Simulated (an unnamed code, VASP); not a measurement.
# HfO2: VASP beside the unnamed code

One calculation is typed for both programs; each brings its own data sets and cutoff. How far apart do they land?

Method: plane waves, with VASP 6.6.1 beside it; single point at PBEsol, in the unnamed code.

## 1. Set-up

The cell holds 48 atoms: 16 Hf and 32 O. Its edges and angles: a = 9.163 Å, b = 8.165 Å, c = 9.163 Å, α = 110.8°, β = 113.9°, γ = 108.2°. It derives from HfO2.

## 2. The unnamed code: single point, PBEsol

The unnamed code runs on its default PAW (the set named soft_2) files.

With cell and atoms fixed, the geometry can't cause a difference; cores, projectors, grids and the points listed under the comparison can.

Contents of input.yaml:

```yaml
crystal:
  lattice:
    - [-5.7883325418, 5.0004403175, 5.045356297]
    - [4.0840569588, -5.0004403175, 4.9984516336]
    - [5.7883325418, 5.0004403175, -5.045356297]
  atoms:
    - { symbol: Hf, position: [0.5818768186, 0.4923264218, 0.3670382721] }
    - { symbol: Hf, position: [0.0818768186, 0.9923264218, 0.3670382721] }
    - { symbol: Hf, position: [0.0818768186, 0.4923264218, 0.867038272] }
    - { symbol: Hf, position: [0.5818768186, 0.9923264218, 0.867038272] }
    - { symbol: Hf, position: [0.8747118503, 0.7576735782, 0.8395503968] }
    - { symbol: Hf, position: [0.3747118503, 0.2576735782, 0.8395503968] }
    - { symbol: Hf, position: [0.3747118503, 0.7576735782, 0.3395503968] }
    - { symbol: Hf, position: [0.8747118503, 0.2576735782, 0.3395503968] }
    - { symbol: Hf, position: [0.4181231815, 0.5076735782, 0.632961728] }
    - { symbol: Hf, position: [0.9181231815, 0.0076735782, 0.632961728] }
    - { symbol: Hf, position: [0.9181231814, 0.5076735782, 0.1329617279] }
    - { symbol: Hf, position: [0.4181231815, 0.0076735782, 0.1329617279] }
    - { symbol: Hf, position: [0.1252881498, 0.2423264218, 0.1604496033] }
    - { symbol: Hf, position: [0.6252881498, 0.7423264218, 0.1604496033] }
    - { symbol: Hf, position: [0.6252881498, 0.2423264218, 0.6604496033] }
    - { symbol: Hf, position: [0.1252881498, 0.7423264218, 0.6604496032] }
    - { symbol: O, position: [0.5048688139, 0.4563200202, 0.1176422929] }
    - { symbol: O, position: [0.0048688139, 0.9563200202, 0.1176422929] }
    - { symbol: O, position: [0.0048688139, 0.4563200202, 0.6176422929] }
    - { symbol: O, position: [0.5048688139, 0.9563200202, 0.6176422929] }
    - { symbol: O, position: [0.6613222727, 0.7936799798, 0.7985487937] }
    - { symbol: O, position: [0.1613222727, 0.2936799798, 0.7985487937] }
    - { symbol: O, position: [0.1613222727, 0.7936799798, 0.2985487937] }
    - { symbol: O, position: [0.6613222727, 0.2936799798, 0.2985487937] }
    - { symbol: O, position: [0.4951311861, 0.5436799798, 0.8823577071] }
    - { symbol: O, position: [0.9951311861, 0.0436799798, 0.8823577071] }
    - { symbol: O, position: [0.9951311861, 0.5436799798, 0.3823577071] }
    - { symbol: O, position: [0.4951311861, 0.0436799798, 0.3823577071] }
    - { symbol: O, position: [0.3386777273, 0.2063200202, 0.2014512063] }
    - { symbol: O, position: [0.8386777273, 0.7063200202, 0.2014512063] }
    - { symbol: O, position: [0.8386777273, 0.2063200202, 0.7014512063] }
    - { symbol: O, position: [0.3386777273, 0.7063200202, 0.7014512063] }
    - { symbol: O, position: [0.8616918761, 0.7143103303, 0.5947293404] }
    - { symbol: O, position: [0.3616918761, 0.2143103303, 0.5947293404] }
    - { symbol: O, position: [0.3616918761, 0.7143103303, 0.0947293404] }
    - { symbol: O, position: [0.8616918761, 0.2143103304, 0.0947293404] }
    - { symbol: O, position: [0.38041901, 0.5356896696, 0.3973815458] }
    - { symbol: O, position: [0.88041901, 0.0356896697, 0.3973815458] }
    - { symbol: O, position: [0.88041901, 0.5356896696, 0.8973815458] }
    - { symbol: O, position: [0.38041901, 0.0356896697, 0.8973815458] }
    - { symbol: O, position: [0.1383081239, 0.2856896696, 0.4052706597] }
    - { symbol: O, position: [0.6383081239, 0.7856896696, 0.4052706597] }
    - { symbol: O, position: [0.6383081239, 0.2856896696, 0.9052706596] }
    - { symbol: O, position: [0.1383081239, 0.7856896697, 0.9052706597] }
    - { symbol: O, position: [0.61958099, 0.4643103304, 0.6026184543] }
    - { symbol: O, position: [0.11958099, 0.9643103304, 0.6026184543] }
    - { symbol: O, position: [0.11958099, 0.4643103304, 0.1026184543] }
    - { symbol: O, position: [0.61958099, 0.9643103304, 0.1026184543] }
hamiltonian:
  xc: pbesol
  pseudopotentials: { kind: paw }
kpoints:
  mp_grid: { grid: [2, 2, 2] }
scf:
  occupations: { method: gaussian, width: 0.05 }
  n_extra_bands: 16
output:
  forces: true
  stress: true
  eigenvalues: true
  write_density: true
  write_potential: true
  elf: true
  volumetric_format: npy
```

Started as:

```sh
dft run input.yaml --threads 4 --pin off --max-ram 18432MiB --backend cpu --events-out ev --progress --plain --runs-dir out
```

Numbers of over 12 decimals in the logs are rounded to 6 here.

What it wrote:

```text
scf.n_extra_bands = 16 over 304 filled bands (N_el = 608.0): the run solves 320 bands
Engine: dft, aarch64-unknown-linux-gnu
Pseudopotentials: kind: paw
Pseudopotential: Hf, paw, valence charge 26, recommended cutoff 420 eV (normal), Hf.paw
Pseudopotential: O, paw, valence charge 6, recommended cutoff 420 eV (normal), O.paw
Functional definition: PBEsol
  exchange = pbesol_x
  correlation = pbesol_c
Crystal: 48 atoms, lattice volume = 495.426 Å³
Basis set: ecut = 420 eV, 9693 PW (Γ), exchange–correlation on 128×120×128 points (8 copies of the dense FFT grid, shifted against one another)
Bands: 320, of which v1, the nominal top of the filled ones, is band 304 counted from 1 (303 counted from 0)
Symmetry: 16 space group operations
Space group: P21/c (ITA 14), of the structure as read, at distance tolerance 7.9e-5 Å
k-points: 6 of 8
Non-local potential: Hf, projectors of the file, l = 0: 3, l = 1: 2, l = 2: 2, l = 3: 3
Non-local potential: O, projectors of the file, l = 0: 2, l = 1: 2, l = 2: 1
PAW form: soft (Blöchl's): semilocal exchange-correlation on the pseudo side does not see the compensation charge
PAW frozen core: Hf, regenerated for the run's functional, and the local potential with it (the file was generated under x = pbe(κ = 0.804, μ = 0.219515), c = pbe(β = 0.066725))
PAW frozen core: O, regenerated for the run's functional, and the local potential with it (the file was generated under x = pbe(κ = 0.804, μ = 0.219515), c = pbe(β = 0.066725))
PAW one-centre angular grid: Hf, 590 points (default); XC on 64 Gauss nodes
PAW one-centre angular grid: O, 110 points (default); XC on 64 Gauss nodes
Initial density: superposition of atomic densities (neutral atoms: chi_scale 0, normalization atom), corrected by the library's trained network
Initial wavefunctions: pseudopotential atomic-orbital guess
Functional: x = pbesol(κ = 0.804, μ = 0.123457), c = pbesol(β = 0.046)
SCF iter   1: F=—  HF=-267600.113885 eV  |F-HF|=—  |Δ(HF+E_count)|=         —  Δρ=1.91e-2  dr2=1.39e0  ethr=1.77e-3  ⟨swp⟩=5.2  Hψ=6494  notcnv=0
preconditioner: auto → Resta (q_TF=auto, 2.823 Å⁻¹)  ε∞=6.8  [insulator: Δε(μ)=4.035 eV  Ē_g=16.565 eV  σ=0.050 eV  W_gap=1.00  n_scr=190 (ndim 8)  ℏωp=40.0 eV  f_vac=0.063  D(μ)=0.00/eV (n_scr^D=0)  ε∞_Penn≈6.8]
SCF iter   2: F=—  HF=-267599.740533 eV  |F-HF|=—  |Δ(HF+E_count)|=   3.73e-1  Δρ=2.85e-3  dr2=1.78e-2  ethr=2.28e-4  ⟨swp⟩=2.0  Hψ=3875  notcnv=0  defer=56
SCF iter   3: F=—  HF=-267599.743789 eV  |F-HF|=—  |Δ(HF+E_count)|=   3.26e-3  Δρ=1.58e-3  dr2=6.16e-3  ethr=2.94e-6  ⟨swp⟩=2.0  Hψ=2684  notcnv=0  defer=56
SCF iter   4: F=—  HF=-267599.745780 eV  |F-HF|=—  |Δ(HF+E_count)|=   1.99e-3  Δρ=5.88e-4  dr2=1.14e-3  ethr=1.01e-6  ⟨swp⟩=2.0  Hψ=3680  notcnv=0  defer=56
SCF iter   5: F=—  HF=-267599.745354 eV  |F-HF|=—  |Δ(HF+E_count)|=   4.26e-4  Δρ=1.57e-4  dr2=9.38e-5  ethr=1.87e-7  ⟨swp⟩=2.0  Hψ=3309  notcnv=0  defer=56
SCF iter   6: F=—  HF=-267599.746263 eV  |F-HF|=—  |Δ(HF+E_count)|=   9.09e-4  Δρ=4.06e-5  dr2=8.48e-6  ethr=1.54e-8  ⟨swp⟩=2.0  Hψ=3676  notcnv=0  defer=56
SCF iter   7: F=—  HF=-267599.746266 eV  |F-HF|=—  |Δ(HF+E_count)|=   2.35e-6  Δρ=3.29e-5  dr2=4.05e-6  ethr=1.39e-9  ⟨swp⟩=2.0  Hψ=3688  notcnv=0  defer=56
SCF iter   8: F=—  HF=-267599.746265 eV  |F-HF|=—  |Δ(HF+E_count)|=   4.99e-7  Δρ=6.28e-6  dr2=1.76e-7  ethr=6.67e-10  ⟨swp⟩=2.0  Hψ=3304  notcnv=0  defer=56
SCF iter   9: F=-267599.746265 eV  HF=-267599.746265 eV  |F-HF|=3.84e-9  |Δ(HF+E_count)|=   6.32e-8  Δρ=1.85e-6  dr2=1.95e-8  ethr=1.64e-11  ⟨swp⟩=14.3  Hψ=15847  notcnv=0
SCF 1 converged in 9 iterations: F = -267599.746265 eV  dr2 = 1.95e-8
  greatest PAW one-centre occupation: 0.999 electrons in one spin orbital (limit 2), on the Hf atom at site 7 (counted from 0), in its partial waves of l = 3
SCF converged after 9 iterations
Free energy (F): -267599.746265 eV
Harris-Foulkes:  -267599.746265 eV  (|F-HF|=3.84e-9)
Internal energy: -267599.746265 eV  (E = F + TS)
E sigma→0 (E₀):  -267599.746265 eV
Fermi energy:    18.243543 eV
--- Per-component energies (eV) ---
  E_band       = 1425.313779
  E_kinetic    = 12521.864252
  E_local      = -93578.958547  (includes V_loc(G=0)·N_el)
  E_nonlocal   = -18218.824454
  E_hartree    = 43251.541414
  E_xc         = -7144.483366
  E_vxc        = -7314.223969  (∫ρ·V_xc dr)
  E_paw        = -113835.081774  (= ΣΔE_a)
  E_vpaw       = 21512.273344  (= ΣTr[D̂ρ^β])
  E_aug_tail   = 0.080044  (compensation charges beyond the density's cutoff)
  E_ewald      = -90617.030513
  E_core_change = 21.146678  (= ΣΔE_core)
  E_smearing   = -0.000000  (= −TS)
  E_closure    = -0.000000  (closes the sum)
  Σ components = -267599.746265   (vs F -267599.746265, Δ=0.00e0)
--- Forces (eV/Å), atoms counted from 1 ---
  atom   1  Hf     0.58281194     0.24569305     0.42769943
  atom   2  Hf     0.58281194     0.24569305     0.42769943
  atom   3  Hf     0.58281194     0.24569305     0.42769943
  atom   4  Hf     0.58281194     0.24569305     0.42769943
  atom   5  Hf    -0.58281194     0.24569305    -0.42769943
  atom   6  Hf    -0.58281194     0.24569305    -0.42769943
  atom   7  Hf    -0.58281194     0.24569305    -0.42769943
  atom   8  Hf    -0.58281194     0.24569305    -0.42769943
  atom   9  Hf    -0.58281194    -0.24569305    -0.42769943
  atom  10  Hf    -0.58281194    -0.24569305    -0.42769943
  atom  11  Hf    -0.58281194    -0.24569305    -0.42769943
  atom  12  Hf    -0.58281194    -0.24569305    -0.42769943
  atom  13  Hf     0.58281194    -0.24569305     0.42769943
  atom  14  Hf     0.58281194    -0.24569305     0.42769943
  atom  15  Hf     0.58281194    -0.24569305     0.42769943
  atom  16  Hf     0.58281194    -0.24569305     0.42769943
  atom  17  O     -0.12078296     0.00442069    -0.42838431
  atom  18  O     -0.12078296     0.00442069    -0.42838431
  atom  19  O     -0.12078296     0.00442069    -0.42838431
  atom  20  O     -0.12078296     0.00442069    -0.42838431
  atom  21  O      0.12078296     0.00442069     0.42838431
  atom  22  O      0.12078296     0.00442069     0.42838431
  atom  23  O      0.12078296     0.00442069     0.42838431
  atom  24  O      0.12078296     0.00442069     0.42838431
[...]
atom  41  O      0.47052065    -0.03230342    -0.05001756
  atom  42  O      0.47052065    -0.03230342    -0.05001756
  atom  43  O      0.47052065    -0.03230342    -0.05001756
  atom  44  O      0.47052065    -0.03230342    -0.05001756
  atom  45  O     -0.47052065    -0.03230342     0.05001756
  atom  46  O     -0.47052065    -0.03230342     0.05001756
  atom  47  O     -0.47052065    -0.03230342     0.05001756
  atom  48  O     -0.47052065    -0.03230342     0.05001756
  max |Σ_I F_I| component: 6.80e-16 eV/Å
--- Stress (GPa, compression-positive) ---
       31.839321      -0.000000       2.272925
       -0.000000      32.026577      -0.000000
        2.272925      -0.000000      31.417122
  P = ⅓ Tr σ = 31.7610 GPa (317.610 kbar)
--- Band table (eV; the first three rows and the last of 6) ---
  k-point 0: bands = [... 300 lower, 15.5978, 15.6891, 16.0417, 16.1216, 20.7673, 20.7673, 20.9368, 21.1572, ... 12 higher]
  k-point 1: bands = [... 300 lower, 15.7206, 15.7206, 15.7806, 15.7806, 20.8696, 20.8696, 20.9220, 20.9220, ... 12 higher]
  k-point 2: bands = [... 300 lower, 15.7330, 15.7330, 15.9951, 15.9951, 20.6712, 20.6712, 21.1646, 21.1646, ... 12 higher]
  k-point 5: bands = [... 300 lower, 15.7246, 15.7246, 15.7283, 16.0135, 20.3655, 20.8916, 20.8916, 21.2163, ... 12 higher]
```

Wall time 32 s (4 threads of Arm Neoverse V2, shared host); peak memory 3.4 GiB; 2.1 min of CPU time.

The run ends at a pressure of 31.76 GPa, with forces up to 0.76 eV/Å.

## 3. VASP: single point, PBEsol

The same cell, functional, mesh and smearing now go to VASP, with its own data sets and cutoff.

Lines of VASP's logs that name or quote its potential files are left out.

Contents of INCAR:

```
SYSTEM = HfO2
PREC = Normal
ENCUT = 400
EDIFF = 1E-05
NELM = 120
ISMEAR = 0
SIGMA = 0.05
LREAL = Auto
ALGO = Fast
GGA = PS
NBANDS = 168
LASPH = .TRUE.
LORBIT = 11
LWAVE = .FALSE.
LCHARG = .FALSE.
KPAR = 4
NCORE = 2
```

Contents of POSCAR:

```
HfO2
1.0
   -5.7883325418      5.0004403175      5.0453562970
    4.0840569588     -5.0004403175      4.9984516336
    5.7883325418      5.0004403175     -5.0453562970
Hf O
16 32
Direct
    0.5818768186      0.4923264218      0.3670382721
    0.0818768186      0.9923264218      0.3670382721
    0.0818768186      0.4923264218      0.8670382720
    0.5818768186      0.9923264218      0.8670382720
    0.8747118503      0.7576735782      0.8395503968
    0.3747118503      0.2576735782      0.8395503968
    0.3747118503      0.7576735782      0.3395503968
    0.8747118503      0.2576735782      0.3395503968
    0.4181231815      0.5076735782      0.6329617280
    0.9181231815      0.0076735782      0.6329617280
    0.9181231814      0.5076735782      0.1329617279
    0.4181231815      0.0076735782      0.1329617279
    0.1252881498      0.2423264218      0.1604496033
    0.6252881498      0.7423264218      0.1604496033
    0.6252881498      0.2423264218      0.6604496033
    0.1252881498      0.7423264218      0.6604496032
    0.5048688139      0.4563200202      0.1176422929
    0.0048688139      0.9563200202      0.1176422929
    0.0048688139      0.4563200202      0.6176422929
    0.5048688139      0.9563200202      0.6176422929
    0.6613222727      0.7936799798      0.7985487937
    0.1613222727      0.2936799798      0.7985487937
    0.1613222727      0.7936799798      0.2985487937
    0.6613222727      0.2936799798      0.2985487937
    0.4951311861      0.5436799798      0.8823577071
    0.9951311861      0.0436799798      0.8823577071
    0.9951311861      0.5436799798      0.3823577071
    0.4951311861      0.0436799798      0.3823577071
    0.3386777273      0.2063200202      0.2014512063
    0.8386777273      0.7063200202      0.2014512063
    0.8386777273      0.2063200202      0.7014512063
    0.3386777273      0.7063200202      0.7014512063
    0.8616918761      0.7143103303      0.5947293404
    0.3616918761      0.2143103303      0.5947293404
    0.3616918761      0.7143103303      0.0947293404
    0.8616918761      0.2143103304      0.0947293404
    0.3804190100      0.5356896696      0.3973815458
    0.8804190100      0.0356896697      0.3973815458
    0.8804190100      0.5356896696      0.8973815458
    0.3804190100      0.0356896697      0.8973815458
    0.1383081239      0.2856896696      0.4052706597
    0.6383081239      0.7856896696      0.4052706597
    0.6383081239      0.2856896696      0.9052706596
    0.1383081239      0.7856896697      0.9052706597
    0.6195809900      0.4643103304      0.6026184543
    0.1195809900      0.9643103304      0.6026184543
    0.1195809900      0.4643103304      0.1026184543
    0.6195809900      0.9643103304      0.1026184543
```

Contents of KPOINTS:

```
Automatic mesh
0
Gamma
2 2 2
0 0 0
```

Potentials, in the order of the species: Hf and O (PBE family, release 64).

Started as:

```sh
mpirun -np 8 vasp_std
```

What it wrote:

```text
[banner, memory and clock lines left out]
running    8 mpi-ranks, on    1 nodes
[...]
|                                                                             |
|               ----> ADVICE to this user running VASP <----                  |
|                                                                             |
|     You enforced a specific xc type in the INCAR file but a different       |
|     [... a line on the potential file left out ...]
|     I HOPE YOU KNOW WHAT YOU ARE DOING!                                     |
|                                                                             |

 LDA part: xc-table for (Slater+PW92), standard interpolation
 POSCAR, INCAR and KPOINTS ok, starting setup
[...]
entering main loop
       N       E                     dE             d eps       ncg     rms          rms(c)
DAV:   1     0.123182255934E+04    0.12318E+04   -0.11671E+05  2016   0.117E+03
DAV:   2    -0.479966005891E+03   -0.17118E+04   -0.16489E+04  2488   0.292E+02
DAV:   3    -0.581690154238E+03   -0.10172E+03   -0.10105E+03  2480   0.761E+01
DAV:   4    -0.583193847449E+03   -0.15037E+01   -0.14990E+01  2448   0.958E+00
[...]
RMM:  15    -0.506838231455E+03   -0.43734E-04   -0.59118E-04  2493   0.483E-02    0.356E-02
RMM:  16    -0.506838203991E+03    0.27463E-04   -0.15442E-04  2436   0.262E-02    0.158E-02
RMM:  17    -0.506838204490E+03   -0.49868E-06   -0.24349E-05  1858   0.911E-03
   1 F= -.50683820E+03 E0= -.50683820E+03  d E =-.132397E-14
```

From OUTCAR (step 3):

```text
  Total       75.9093754     76.5522416     72.8597826     -0.0000000      0.0000000      7.1136869
  in kB      245.4863422    247.5653327    235.6241432     -0.0000000      0.0000000     23.0052345
  external PRESSURE =     242.8919394 kB  Pullay stress =       0.0000000 kB

 POSITION                                       TOTAL-FORCE (eV/Angst)
 -----------------------------------------------------------------------------------
      0.76713      2.28314      3.54481         0.627517      0.287442      0.337067
      5.70333     -2.71730      3.52135         0.627517      0.287442      0.337067
      6.55546      2.28314     -1.50055         0.627517      0.287442      0.337067
      5.70333      2.28314      3.52135         0.627517      0.287442      0.337067
      2.89086      4.78336      3.96460        -0.627517      0.287442     -0.337067
      3.74299      4.78336     -1.05731        -0.627517      0.287442     -0.337067
      2.89086     -0.21708      3.96460        -0.627517      0.287442     -0.337067
     -2.04534      4.78336      3.98805        -0.627517      0.287442     -0.337067
      3.31692      2.71730      1.45364        -0.627517     -0.287442     -0.337067
     -1.61927      7.71774      1.47710        -0.627517     -0.287442     -0.337067
     -2.47141      2.71730      6.49900        -0.627517     -0.287442     -0.337067
     -1.61927      2.71730      1.47710        -0.627517     -0.287442     -0.337067
      1.19320      0.21708      1.03385         0.627517     -0.287442      0.337067
      0.34106      0.21708      6.05576         0.627517     -0.287442      0.337067
[...]
-----------------------------------------------------------------------------------
    total drift:                               -0.000005     -0.000004      0.000004

  FREE ENERGIE OF THE ION-ELECTRON SYSTEM (eV)
  ---------------------------------------------------
  free  energy   TOTEN  =      -506.8382044901 eV

  energy  without entropy=     -506.8382044901  energy(sigma->0) =     -506.83820449

[... 1 further part left out ...]
```

The gap is read on the k-mesh alone, so it is an upper bound where the band edges lie off the mesh. The PAW data sets were made with PBE, which is usual practice but a small mismatch for other functionals. The data set Hf keeps the semicore shell frozen, which is cheaper and a little less accurate.

## 4. Differences

Known differences besides the PAW data sets themselves: the data sets hold 608 valence electrons in the unnamed code (default PAW (the set named soft_2) files) and 256 in VASP; the cutoff is 420 eV in the unnamed code and 400 eV in VASP (PREC = Normal, projectors in real space); the unnamed code makes its cores anew for this functional, VASP keeps those of its PBE data sets. Total energies have different zeros and are not compared.

Compared:

```tsv
quantity	unnamed code	VASP	difference
pressure (GPa)	31.76	24.29	+7.47
gap on the k mesh (eV)	4.244	4.215	+0.029
```

Forces on 10 of the 48 atoms, picked by the larger force of the two programs (eV/Å; atoms numbered as in POSCAR):

```tsv
atom	unnamed code x, y, z	VASP x, y, z
Hf1	0.583, 0.246, 0.428	0.628, 0.287, 0.337
Hf2	0.583, 0.246, 0.428	0.628, 0.287, 0.337
Hf3	0.583, 0.246, 0.428	0.628, 0.287, 0.337
Hf4	0.583, 0.246, 0.428	0.628, 0.287, 0.337
Hf5	-0.583, 0.246, -0.428	-0.628, 0.287, -0.337
Hf6	-0.583, 0.246, -0.428	-0.628, 0.287, -0.337
Hf7	-0.583, 0.246, -0.428	-0.628, 0.287, -0.337
Hf8	-0.583, 0.246, -0.428	-0.628, 0.287, -0.337
Hf9	-0.583, -0.246, -0.428	-0.628, -0.287, -0.337
Hf10	-0.583, -0.246, -0.428	-0.628, -0.287, -0.337
```

The forces differ by 45 meV/Å r.m.s., which is 13.8 % of the r.m.s. force of 0.33 eV/Å (both taken over all components). The unnamed code's pressure holds a Pulay correction of 0.90 GPa; VASP's holds none.

## 5. Further runs

The difference is large enough to ask for its cause, so further runs change the set-up of one program at a time, as the table lists.

```tsv
run	r.m.s. force difference (% of the r.m.s. force)
as above	14
cores kept as stored, as VASP does, whose cores stay as stored	14
The unnamed code's larger PAW set (cutoff 900 eV)	14
norm-conserving potentials (cutoff 1143 eV)	22
```

Wall times of the further runs, in the table's order: the unnamed code 23 s, the unnamed code 84 s and the unnamed code 60 s, on 4 threads of Arm Neoverse V2, shared host.

## 6. What came out

| Property | Result |
| --- | --- |
| r.m.s. force difference (single point, PBEsol) | 14 % of the r.m.s. force |
| difference in pressure (single point, PBEsol) | 7.5 GPa |

What this shows: The difference in pressure is 7.5 GPa (single point, PBEsol), beyond the 1 GPa picked in this series as the mark of a large difference. Also far apart in the single point, PBEsol pair: the difference in pressure, 7.5 GPa. For single point, PBEsol: no further run halves the r.m.s. force difference; only the unnamed code's side was varied. How closely two codes agree says nothing of how well the functional describes the real material.

[Lines on the potential files, build, host, timing and source positions are cut from VASP's logs without a mark.]

[Logs are printed without paths, hosts, clocks, repeated set-up lines and the standing remarks that a program may print on its own settings, such as how far it seeks lower states.]

[Hosts, paths, dates, database ids (printed as entryN), source tags and the programs' standing remarks are cut or masked in the printed files.]
